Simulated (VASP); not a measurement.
# LaAs (Fm-3m) in VASP: settings compared

Aim: see how the results for LaAs move with the level of theory and the settings. Levels: PBE, LDA, PBEsol. Tasks: single point, relaxation of cell and atoms.

Everything below comes from runs of VASP 6.6.1. Logs are shortened: lines on timing, memory, paths and dates and some standing lists are left out, and cuts for length are marked.

## Step 1: The structure

Symmetry: Fm-3m, No. 225, cubic system. Conventional cell: a = 6.151 Å, b = 6.151 Å, c = 6.151 Å, α = 90.00°, β = 90.00°, γ = 90.00°. La (site symmetry m-3m) has 6 As at 3.08 Å as nearest neighbours. As (site symmetry m-3m) has 6 La at 3.08 Å as nearest neighbours.

## Step 2: Single point, PBE

run.py reads:

```python
from ase.calculators.vasp import Vasp
from ase.dft.bandgap import bandgap
from ase.io import read

atoms = read('POSCAR')
calc = Vasp(
    directory='calc',
    xc='pbe',
    pp='PBE',
    setups='gw',
    prec='Accurate',
    encut=550,
    ediff=1e-06,
    ismear=0,
    sigma=0.05,
    lreal=False,
    lasph=True,
    nelm=100,
    algo='Normal',
    isif=2,
    lwave=False,
    lcharg=True,
    lelf=True,
    lvhar=True,
    kpts=[8, 8, 8],
    gamma=True,
)
atoms.calc = calc

print('energy (eV):', atoms.get_potential_energy())
print('free energy (eV):', atoms.get_potential_energy(force_consistent=True))
print('forces (eV/A):')
print(atoms.get_forces())
print('stress (eV/A^3, Voigt):', atoms.get_stress())
print('Fermi level (eV):', calc.get_fermi_level())
gap, top, bottom = bandgap(calc)
print('band gap (eV):', gap, 'from (spin, k, band)', top, 'to', bottom)
```

POSCAR reads:

```
LaAs
1.0
    0.0000000000      3.0755000000      3.0755000000
    3.0755000000      0.0000000000      3.0755000000
    3.0755000000      3.0755000000      0.0000000000
La As
1 1
Direct
    0.5000000000      0.5000000000      0.5000000000
    0.0000000000      0.0000000000      0.0000000000
```

Potentials or basis: VASP PAW PBE potentials, release 64 (La_GW, As_GW).

The run is started by

```
$ python run.py
```

What it wrote:

```text
energy (eV): -12.50780631
free energy (eV): -12.507842
forces (eV/A):
[[-0. -0.  0.]
 [ 0.  0. -0.]]
stress (eV/A^3, Voigt): [-0.00917497 -0.00917497 -0.00917497 -0.         -0.         -0.        ]
Fermi level (eV): 6.40022353
band gap (eV): 0.0 from (spin, k, band) (None, None, None) to (None, None, None)
```

OUTCAR:

```text
ENCUT = 550.000000
   EDIFF = 1.00e-06
   GGA = PE
   PREC = Accurate
   ISIF = 2
   ISMEAR = 0
   NELM = 100
   LASPH = .TRUE.
   LREAL = .FALSE.

 ion  position               nearest neighbor table
   1  0.500  0.500  0.500-
   2  0.000  0.000  0.000-

  LATTYP: Found a face centered cubic cell.
 ALAT       =     6.1510000000

  Lattice vectors:

 A1 = (   0.0000000000,   3.0755000000,   3.0755000000)
 A2 = (   3.0755000000,   0.0000000000,   3.0755000000)
 A3 = (   3.0755000000,   3.0755000000,   0.0000000000)

Analysis of symmetry for initial positions (statically):
=====================================================================
 Subroutine PRICEL returns:
 Original cell was already a primitive cell.

 Routine SETGRP: Setting up the symmetry group for a
 face centered cubic supercell.

 Subroutine GETGRP returns: Found 48 space group operations
 (whereof 48 operations were pure point group operations)
 out of a pool of 48 trial point group operations.

The static configuration has the point symmetry O_h .

Analysis of symmetry for dynamics (positions and initial velocities):
=====================================================================
 Subroutine PRICEL returns:
 Original cell was already a primitive cell.

 Routine SETGRP: Setting up the symmetry group for a
 face centered cubic supercell.

 Subroutine GETGRP returns: Found 48 space group operations
 (whereof 48 operations were pure point group operations)
 out of a pool of 48 trial point group operations.

The dynamic configuration has the point symmetry O_h .

 Subroutine INISYM returns: Found 48 space group operations
 (whereof 48 operations are pure point group operations),
 and found     1 'primitive' translations

----------------------------------------------------------------------------------------

                                     Primitive cell

  volume of cell :      58.1805

  direct lattice vectors                    reciprocal lattice vectors
     0.000000000  3.075500000  3.075500000    -0.162575191  0.162575191  0.162575191
     3.075500000  0.000000000  3.075500000     0.162575191 -0.162575191  0.162575191
     3.075500000  3.075500000  0.000000000     0.162575191  0.162575191 -0.162575191

  length of vectors
     4.349413811  4.349413811  4.349413811     0.281588491  0.281588491  0.281588491

  position of ions in fractional coordinates (direct lattice)
     0.500000000  0.500000000  0.500000000
     0.000000000  0.000000000  0.000000000

  ion indices of the primitive-cell ions
   primitive index   ion index
                 1           1
                 2           2

----------------------------------------------------------------------------------------

 KPOINTS: KPOINTS created by Atomic Simulation Env

Automatic generation of k-mesh.
 Grid dimensions read from file:
 generate k-points for:    8    8    8

 Generating k-lattice:

  Cartesian coordinates                     Fractional coordinates (reciprocal lattice)
    -0.020321899  0.020321899  0.020321899     0.125000000  0.000000000  0.000000000
     0.020321899 -0.020321899  0.020321899     0.000000000  0.125000000  0.000000000
     0.020321899  0.020321899 -0.020321899     0.000000000  0.000000000  0.125000000

  Length of vectors
     0.035198561  0.035198561  0.035198561

  Shift w.r.t. Gamma in fractional coordinates (k-lattice)
     0.000000000  0.000000000  0.000000000

 Subroutine IBZKPT returns following result:
 ===========================================

 Found     29 irreducible k-points:

 Following reciprocal coordinates:
            Coordinates               Weight
  0.000000  0.000000  0.000000      1.000000
  0.125000  0.000000  0.000000      8.000000
  0.250000  0.000000  0.000000      8.000000
  0.375000  0.000000  0.000000      8.000000
  0.500000  0.000000  0.000000      4.000000
  0.125000  0.125000  0.000000      6.000000
[... 16 lines left out ...]
  0.500000  0.250000  0.125000     48.000000
 -0.375000  0.250000  0.125000     24.000000
 [... further k-points ...]
   k-points           NKPTS =     29   k-points in BZ     NKDIM =     29   number of bands    NBANDS=     12
   number of dos      NEDOS =    301   number of ions     NIONS =      2
   total plane-waves  NPLWV =  46656
   dimension x,y,z NGX =    36 NGY =   36 NGZ =   36
   dimension x,y,z NGXF=    72 NGYF=   72 NGZF=   72
   ions per type =               1   1
   NGX,Y,Z   is equivalent  to a cutoff of  13.76, 13.76, 13.76 a.u.
   NGXF,Y,Z  is equivalent  to a cutoff of  27.52, 27.52, 27.52 a.u.
 SYSTEM =  unknown system
   PREC   = accura    normal or accurate (medium, high low for compatibility)
   ISTART =      0    job   : 0-new  1-cont  2-samecut
   ICHARG =      2    charge: 1-file 2-atom 10-const
   ISPIN  =      1    spin polarized calculation?
   LNONCOLLINEAR =      F non collinear calculations
   LSORBIT =      F    spin-orbit coupling
   LASPH  =      T    aspherical Exc in radial PAW
   ENCUT  =  550.0 eV  40.42 Ry    6.36 a.u.   8.32  8.32  8.32*2*pi/ulx,y,z
   NELM   =    100;   NELMIN=  2; NELMDL= -5     # of ELM steps
   EDIFF  = 0.1E-05   stopping-criterion for ELM
   LREAL  =      F    real-space projection
   EDIFFG = 0.1E-04   stopping-criterion for IOM
   NSW    =      0    number of steps for IOM
   IBRION =     -1    ionic relax: 0-MD 1-quasi-New 2-CG
   NFREE  =      0    steps in history (QN), initial steepest desc. (CG)
   ISIF   =      2    stress and relaxation
   ISYM   =      2    0-nonsym 1-usesym 2-fastsym
   POTIM  = 0.5000    time-step for ionic-motion
   TEBEG  =    0.0;   TEEND  =   0.0 temperature during run
   PSTRESS=    0.0 pullay stress
   NELECT =      16.0000    total number of electrons
   NUPDOWN=      -1.0000    fix difference up-down
   EMIN   =  10.00;   EMAX   =-10.00  energy-range for DOS
   EFERMI =   0.00;   METHOD = LEGACY
   ISMEAR =     0;   SIGMA  =   0.05  broadening in eV -4-tet -1-fermi 0-gaus
   EFERMI_NEDOS =   21; number of points for ismear=-14 and -15
   IALGO  =     38    algorithm
   IMIX   =      4    mixing-type and parameters
     AMIX     =   0.40;   BMIX     =  1.00
     AMIX_MAG =   1.60;   BMIX_MAG =  1.00
  volume/ion in A,a.u.               =      29.09       196.31
  Fermi-wavevector in a.u.,A,eV,Ry     =   1.064606  2.011814 15.420665  1.133387
  Thomas-Fermi vector in A             =   2.200131
   LORBIT       =      0    0 simple, 1 ext, 2 COOP (PROOUT), +10 PAW based schemes
   GGA     = PE    functional components
   LHFCALC =     F    Hartree Fock is set to
   AEXX    =    0.0000 exact exchange contribution
   IVDW    =     0    specifies the selected vdW correction
   LEPSILON=     F    determine dielectric tensor
   LRPA    =     F    only Hartree local field effects (RPA)
 non-spin polarized calculation
 Gauss-broadening in eV      SIGMA  =   0.05
  energy-cutoff  :      550.00
  volume of cell :       58.18
 maximum number of plane-waves:      1727
 NGX is ok and might be reduce to    36
   NGX = 17   NGY = 17   NGZ = 17

 number of electron      16.0000001 magnetization

 Free energy of the ion-electron system (eV)
  ---------------------------------------------------
  ext. energy  EPLUGINS =         0.00000000
  ---------------------------------------------------
  free energy    TOTEN  =       -12.50784200 eV

  energy without entropy =      -12.50777062  energy(sigma->0) =      -12.50780631

 E-fermi :   6.4002     XC(G=0):  -9.7493

 val. band max:        6.3141473946   @ k =   0.1250   0.1250   0.0000
 cond. band min:       6.4758174697   @ k =   0.3750   0.3750   0.0000
 fundamental gap:      0.1616700751
 Fermi energy:         6.4002235313

 k-point     1 :       0.0000    0.0000    0.0000
  band No.  band energies     occupation
      1     -25.6284      2.00000
      2      -9.1821      2.00000
      3      -9.1821      2.00000
      4      -9.1821      2.00000
      5      -3.4308      2.00000
      6       6.5356      0.00013
      7       6.5356      0.00013
      8       6.5356      0.00013
      9       8.0919      0.00000
     10       8.0920      0.00000
     11       8.0923      0.00000
     12       8.7857      0.00000
[... 331 lines left out ...]
 k-point    24 :      -0.3750    0.2500    0.1250
  band No.  band energies     occupation
      1     -25.5845      2.00000
      2      -9.6691      2.00000
      3      -9.3467      2.00000
      4      -9.2645      2.00000
      5      -2.4248      2.00000
      6       3.9124      2.00000
      7       5.0249      2.00000
      8       5.0436      2.00000
      9       8.5547      0.00000
     10       8.7084      0.00000
     11       8.9769      0.00000
     12       9.1212      0.00000

 [... further k-points ...]
[... 5 lines left out ...]
  --------------------------------------------------------------------------------------
  -------------------------------------------------------------------------------------
  Total        0.5338039      0.5338039      0.5338039      0.0000000     -0.0000000      0.0000000
  in kB       14.6999256     14.6999256     14.6999256      0.0000000     -0.0000000      0.0000000
  external PRESSURE =      14.6999256 kB  Pullay stress =       0.0000000 kB

 VOLUME and BASIS-vectors are now :
 -----------------------------------------------------------------------------
  energy-cutoff  :      550.00
  volume of cell :       58.18
      direct lattice vectors                 reciprocal lattice vectors
     0.000000000  3.075500000  3.075500000    -0.162575191  0.162575191  0.162575191
     3.075500000  0.000000000  3.075500000     0.162575191 -0.162575191  0.162575191
     3.075500000  3.075500000  0.000000000     0.162575191  0.162575191 -0.162575191

 POSITION                                       TOTAL-FORCE (eV/Angst)
 -----------------------------------------------------------------------------------
      3.07550      3.07550      3.07550        -0.000000     -0.000000      0.000000
      0.00000      0.00000      0.00000         0.000000      0.000000     -0.000000
 -----------------------------------------------------------------------------------
    total drift:                                0.000000      0.000000      0.000000

  FREE ENERGIE OF THE ION-ELECTRON SYSTEM (eV)
  ---------------------------------------------------
  free  energy   TOTEN  =       -12.5078420031 eV

  energy  without entropy=      -12.5077706210  energy(sigma->0) =      -12.50780631
```

INCAR:

```text
ENCUT = 550.000000
SIGMA = 0.050000
EDIFF = 1.00e-06
ALGO = Normal
GGA = PE
PREC = Accurate
ISIF = 2
ISMEAR = 0
NELM = 100
LASPH = .TRUE.
LCHARG = .TRUE.
LELF = .TRUE.
LVHAR = .TRUE.
LWAVE = .FALSE.
LREAL = .FALSE.
```

It took 18 s on 1 thread of Intel Xeon 6975P-C (Granite Rapids), shared host; peak memory 0.22 GiB.

What came out:

| Item | Value |
| --- | --- |
| Free energy | -12.5078 eV |
| Pressure | 1.5 GPa |
| Band gap on the k mesh | none (metal or under the smearing width) |

The run has no spin-orbit coupling, so splittings on La are missing.

## Step 3: Relaxation of cell and atoms, LDA (volume scaled by 0.8)

INCAR reads:

```
PREC = Accurate ; ENCUT = 600
EDIFF = 1E-7 ; ISMEAR = 0
SIGMA = 0.05 ; LREAL = False
LASPH = True ; NELM = 100
ALGO = Normal ; ISIF = 3
LWAVE = False ; LCHARG = False
GGA = CA ; IBRION = 2
NSW = 60 ; EDIFFG = 1E-4
```

LaAs.cif reads:

```cif
data_LaAs
_cell_length_a 5.71008258
_cell_length_b 5.71008258
_cell_length_c 5.71008258
_cell_angle_alpha 90.00000000
_cell_angle_beta 90.00000000
_cell_angle_gamma 90.00000000
_space_group_name_H-M_alt 'Fm-3m'
_space_group_name_Hall '-F 4 2 3'
_space_group_IT_number 225
loop_
_space_group_symop_operation_xyz
'x,y,z'
'-x,-y,-z'
'-y,x,z'
'y,-x,-z'
'-x,-y,z'
'x,y,-z'
'y,-x,z'
'-y,x,-z'
'x,-y,-z'
'-x,y,z'
'-y,-x,-z'
'y,x,z'
'-x,y,-z'
'x,-y,z'
'y,x,-z'
'-y,-x,z'
'z,x,y'
'-z,-x,-y'
'z,-y,x'
'-z,y,-x'
'z,-x,-y'
'-z,x,y'
'z,y,-x'
'-z,-y,x'
'-z,x,-y'
'z,-x,y'
'-z,-y,-x'
'z,y,x'
'-z,-x,y'
'z,x,-y'
'-z,y,x'
'z,-y,-x'
'y,z,x'
'-y,-z,-x'
'x,z,-y'
'-x,-z,y'
'-y,z,-x'
'y,-z,x'
'-x,z,y'
'x,-z,-y'
'-y,-z,x'
'y,z,-x'
'-x,-z,-y'
'x,z,y'
'y,-z,-x'
'-y,z,x'
'x,-z,y'
'-x,z,-y'
'x,y+1/2,z+1/2'
'-x,-y+1/2,-z+1/2'
'-y,x+1/2,z+1/2'
[... 62 lines left out ...]
'-z+1/2,-x,-y+1/2'
'z+1/2,-y,x+1/2'
'-z+1/2,y,-x+1/2'
'z+1/2,-x,-y+1/2'
'-z+1/2,x,y+1/2'
'z+1/2,y,-x+1/2'
'-z+1/2,-y,x+1/2'
'-z+1/2,x,-y+1/2'
'z+1/2,-x,y+1/2'
'-z+1/2,-y,-x+1/2'
'z+1/2,y,x+1/2'
'-z+1/2,-x,y+1/2'
'z+1/2,x,-y+1/2'
'-z+1/2,y,x+1/2'
'z+1/2,-y,-x+1/2'
'y+1/2,z,x+1/2'
'-y+1/2,-z,-x+1/2'
'x+1/2,z,-y+1/2'
'-x+1/2,-z,y+1/2'
'-y+1/2,z,-x+1/2'
'y+1/2,-z,x+1/2'
'-x+1/2,z,y+1/2'
'x+1/2,-z,-y+1/2'
'-y+1/2,-z,x+1/2'
'y+1/2,z,-x+1/2'
'-x+1/2,-z,-y+1/2'
'x+1/2,z,y+1/2'
'y+1/2,-z,-x+1/2'
'-y+1/2,z,x+1/2'
'x+1/2,-z,y+1/2'
'-x+1/2,z,-y+1/2'
'x+1/2,y+1/2,z'
'-x+1/2,-y+1/2,-z'
'-y+1/2,x+1/2,z'
'y+1/2,-x+1/2,-z'
'-x+1/2,-y+1/2,z'
'x+1/2,y+1/2,-z'
'y+1/2,-x+1/2,z'
'-y+1/2,x+1/2,-z'
'x+1/2,-y+1/2,-z'
'-x+1/2,y+1/2,z'
'-y+1/2,-x+1/2,-z'
'y+1/2,x+1/2,z'
'-x+1/2,y+1/2,-z'
'x+1/2,-y+1/2,z'
'y+1/2,x+1/2,-z'
'-y+1/2,-x+1/2,z'
'z+1/2,x+1/2,y'
'-z+1/2,-x+1/2,-y'
'z+1/2,-y+1/2,x'
'-z+1/2,y+1/2,-x'
'z+1/2,-x+1/2,-y'
'-z+1/2,x+1/2,y'
'z+1/2,y+1/2,-x'
'-z+1/2,-y+1/2,x'
'-z+1/2,x+1/2,-y'
'z+1/2,-x+1/2,y'
'-z+1/2,-y+1/2,-x'
'z+1/2,y+1/2,x'
'-z+1/2,-x+1/2,y'
'z+1/2,x+1/2,-y'
'-z+1/2,y+1/2,x'
'z+1/2,-y+1/2,-x'
'y+1/2,z+1/2,x'
'-y+1/2,-z+1/2,-x'
'x+1/2,z+1/2,-y'
'-x+1/2,-z+1/2,y'
'-y+1/2,z+1/2,-x'
'y+1/2,-z+1/2,x'
'-x+1/2,z+1/2,y'
'x+1/2,-z+1/2,-y'
'-y+1/2,-z+1/2,x'
'y+1/2,z+1/2,-x'
'-x+1/2,-z+1/2,-y'
'x+1/2,z+1/2,y'
'y+1/2,-z+1/2,-x'
'-y+1/2,z+1/2,x'
'x+1/2,-z+1/2,y'
'-x+1/2,z+1/2,-y'
loop_
_atom_site_label
_atom_site_type_symbol
_atom_site_symmetry_multiplicity
_atom_site_Wyckoff_symbol
_atom_site_fract_x
_atom_site_fract_y
_atom_site_fract_z
_atom_site_occupancy
La1 La 4 b 0.5000000000 0.0000000000 0.0000000000 1
As1 As 4 a 0.0000000000 0.0000000000 0.0000000000 1
```

KPOINTS reads:

```
regular mesh
0
Gamma
  5 5 5
```

POSCAR reads:

```
La As
 1.0000000000000000
     5.7100825799999999    0.0000000000000000    0.0000000000000000
     0.0000000000000000    5.7100825799999999    0.0000000000000000
     0.0000000000000000    0.0000000000000000    5.7100825799999999
 La  As 
   4   4
Cartesian
  2.8550412900000000  0.0000000000000000  0.0000000000000000
  0.0000000000000000  2.8550412900000000  0.0000000000000000
  0.0000000000000000  0.0000000000000000  2.8550412900000000
  2.8550412900000000  2.8550412900000000  2.8550412900000000
  0.0000000000000000  0.0000000000000000  0.0000000000000000
  0.0000000000000000  2.8550412900000000  2.8550412900000000
  2.8550412900000000  0.0000000000000000  2.8550412900000000
  2.8550412900000000  2.8550412900000000  0.0000000000000000
```

Potentials or basis: VASP PAW LDA potentials, release 64 (La, As).

The run is started by

```
$ ase convert -i cif -o vasp LaAs.cif POSCAR
$ cat potpaw_LDA.64/La/POTCAR potpaw_LDA.64/As/POTCAR > POTCAR
$ mpirun -np 1 vasp_std > vasp.out
```

Wall time 10 min (1 thread of Intel Xeon 6975P-C (Granite Rapids), shared host); peak memory 0.33 GiB.

It converged, with:

- Free energy: -56.2266 eV
- Relaxed volume: 27.88 Å³/atom
- Relaxed cell: a = 6.064 Å, b = 6.064 Å, c = 6.064 Å, α = 90.00°, β = 90.00°, γ = 90.00°
- Space group after relaxing (to 0.05 Å): Fm-3m (No. 225)
- Energy gained by relaxing: 241.7 meV/atom
- Ionic steps: 6
- Pressure after relaxing: 0.0 GPa
- Band gap on the k mesh: none (metal or under the smearing width)

The path:
```csv
step,energy change (eV),largest force (eV/Å),pressure (GPa),volume (Å³)
1,0.0000,0.0000,19.48,186.18
2,-0.0646,0.0000,-10.01,273.29
3,-1.9316,0.0000,-0.48,224.46
4,-1.9336,0.0000,-0.08,223.29
5,-1.9337,0.0000,0.05,222.89
6,-1.9337,0.0000,0.00,223.03
```

Final structure:
```
La As
1.0
     6.06437    0.00000    0.00000
     0.00000    6.06437    0.00000
     0.00000    0.00000    6.06437
La As
4 4
Direct
  0.50000 0.00000 0.00000
  0.00000 0.50000 0.00000
  0.00000 0.00000 0.50000
  0.50000 0.50000 0.50000
  0.00000 0.00000 0.00000
  0.00000 0.50000 0.50000
  0.50000 0.00000 0.50000
  0.50000 0.50000 0.00000
```

Levels at points of the mesh, in eV from the Fermi level:
| k point | band 28 | band 29 | band 30 | band 31 | band 32 | band 33 | band 34 | band 35 | band 36 | band 37 |
| --- | --- | --- | --- | --- | --- | --- | --- | --- | --- | --- |
| (0.00, 0.00, 0.00) | -0.08 | -0.08 | -0.08 | -0.08 | -0.08 | 0.17 | 0.17 | 0.17 | 1.68 | 1.68 |

Spin-orbit coupling is left out, which matters for the levels of La.

## Step 4: Single point, PBEsol

INCAR reads:

```
SYSTEM = LaAs
PREC = Accurate
ENCUT = 500
EDIFF = 1E-6
ISMEAR = 0
SIGMA = 0.1
LREAL = .FALSE.
LASPH = .TRUE.
NELM = 100
ALGO = Normal
ISIF = 2
LWAVE = .FALSE.
LCHARG = .FALSE.
GGA = PS
NBANDS = 15
```

KPOINTS reads:

```
regular mesh
0
G
  8 8 8
  0 0 0
```

POSCAR reads:

```
LaAs
4.3494
    0.000000000000      0.707109026532      0.707109026532
    0.707109026532      0.000000000000      0.707109026532
    0.707109026532      0.707109026532      0.000000000000
La As
1 1
Direct
    0.5000000000      0.5000000000      0.5000000000
    0.0000000000      0.0000000000      0.0000000000
```

Potentials or basis: VASP PAW PBE potentials, release 64 (La, As).

The run is started by

```
$ cat potpaw_PBE.64/La/POTCAR potpaw_PBE.64/As/POTCAR > POTCAR
$ mpirun -np 1 vasp_std > vasp.out
```

Wall time 48 s (1 thread of AMD EPYC 7R43 (Zen 3), shared host); peak memory 0.16 GiB.

It converged, with:

```yaml
Free_energy: -13.5278 eV
Pressure: -1.3 GPa
Band_gap_on_the_k_mesh: none (metal or under the smearing width)
```

Levels at points of the mesh, in eV from the Fermi level:
```tsv
k point	band 5	band 6	band 7	band 8	band 9	band 10	band 11	band 12
(0.00, 0.00, 0.00)	-9.83	0.17	0.17	0.17	1.65	1.65	1.65	2.49
(0.50, 0.00, 0.00)	-8.50	-3.16	-1.67	-1.67	2.35	2.65	2.65	2.91
(0.50, 0.50, 0.00)	-9.46	-1.09	-0.15	-0.14	-0.14	2.76	2.79	2.86
```

Caveat: the PAW data sets were made with another functional, which shifts forces and pressure a little.

(Part 1 of 2 ends here.)
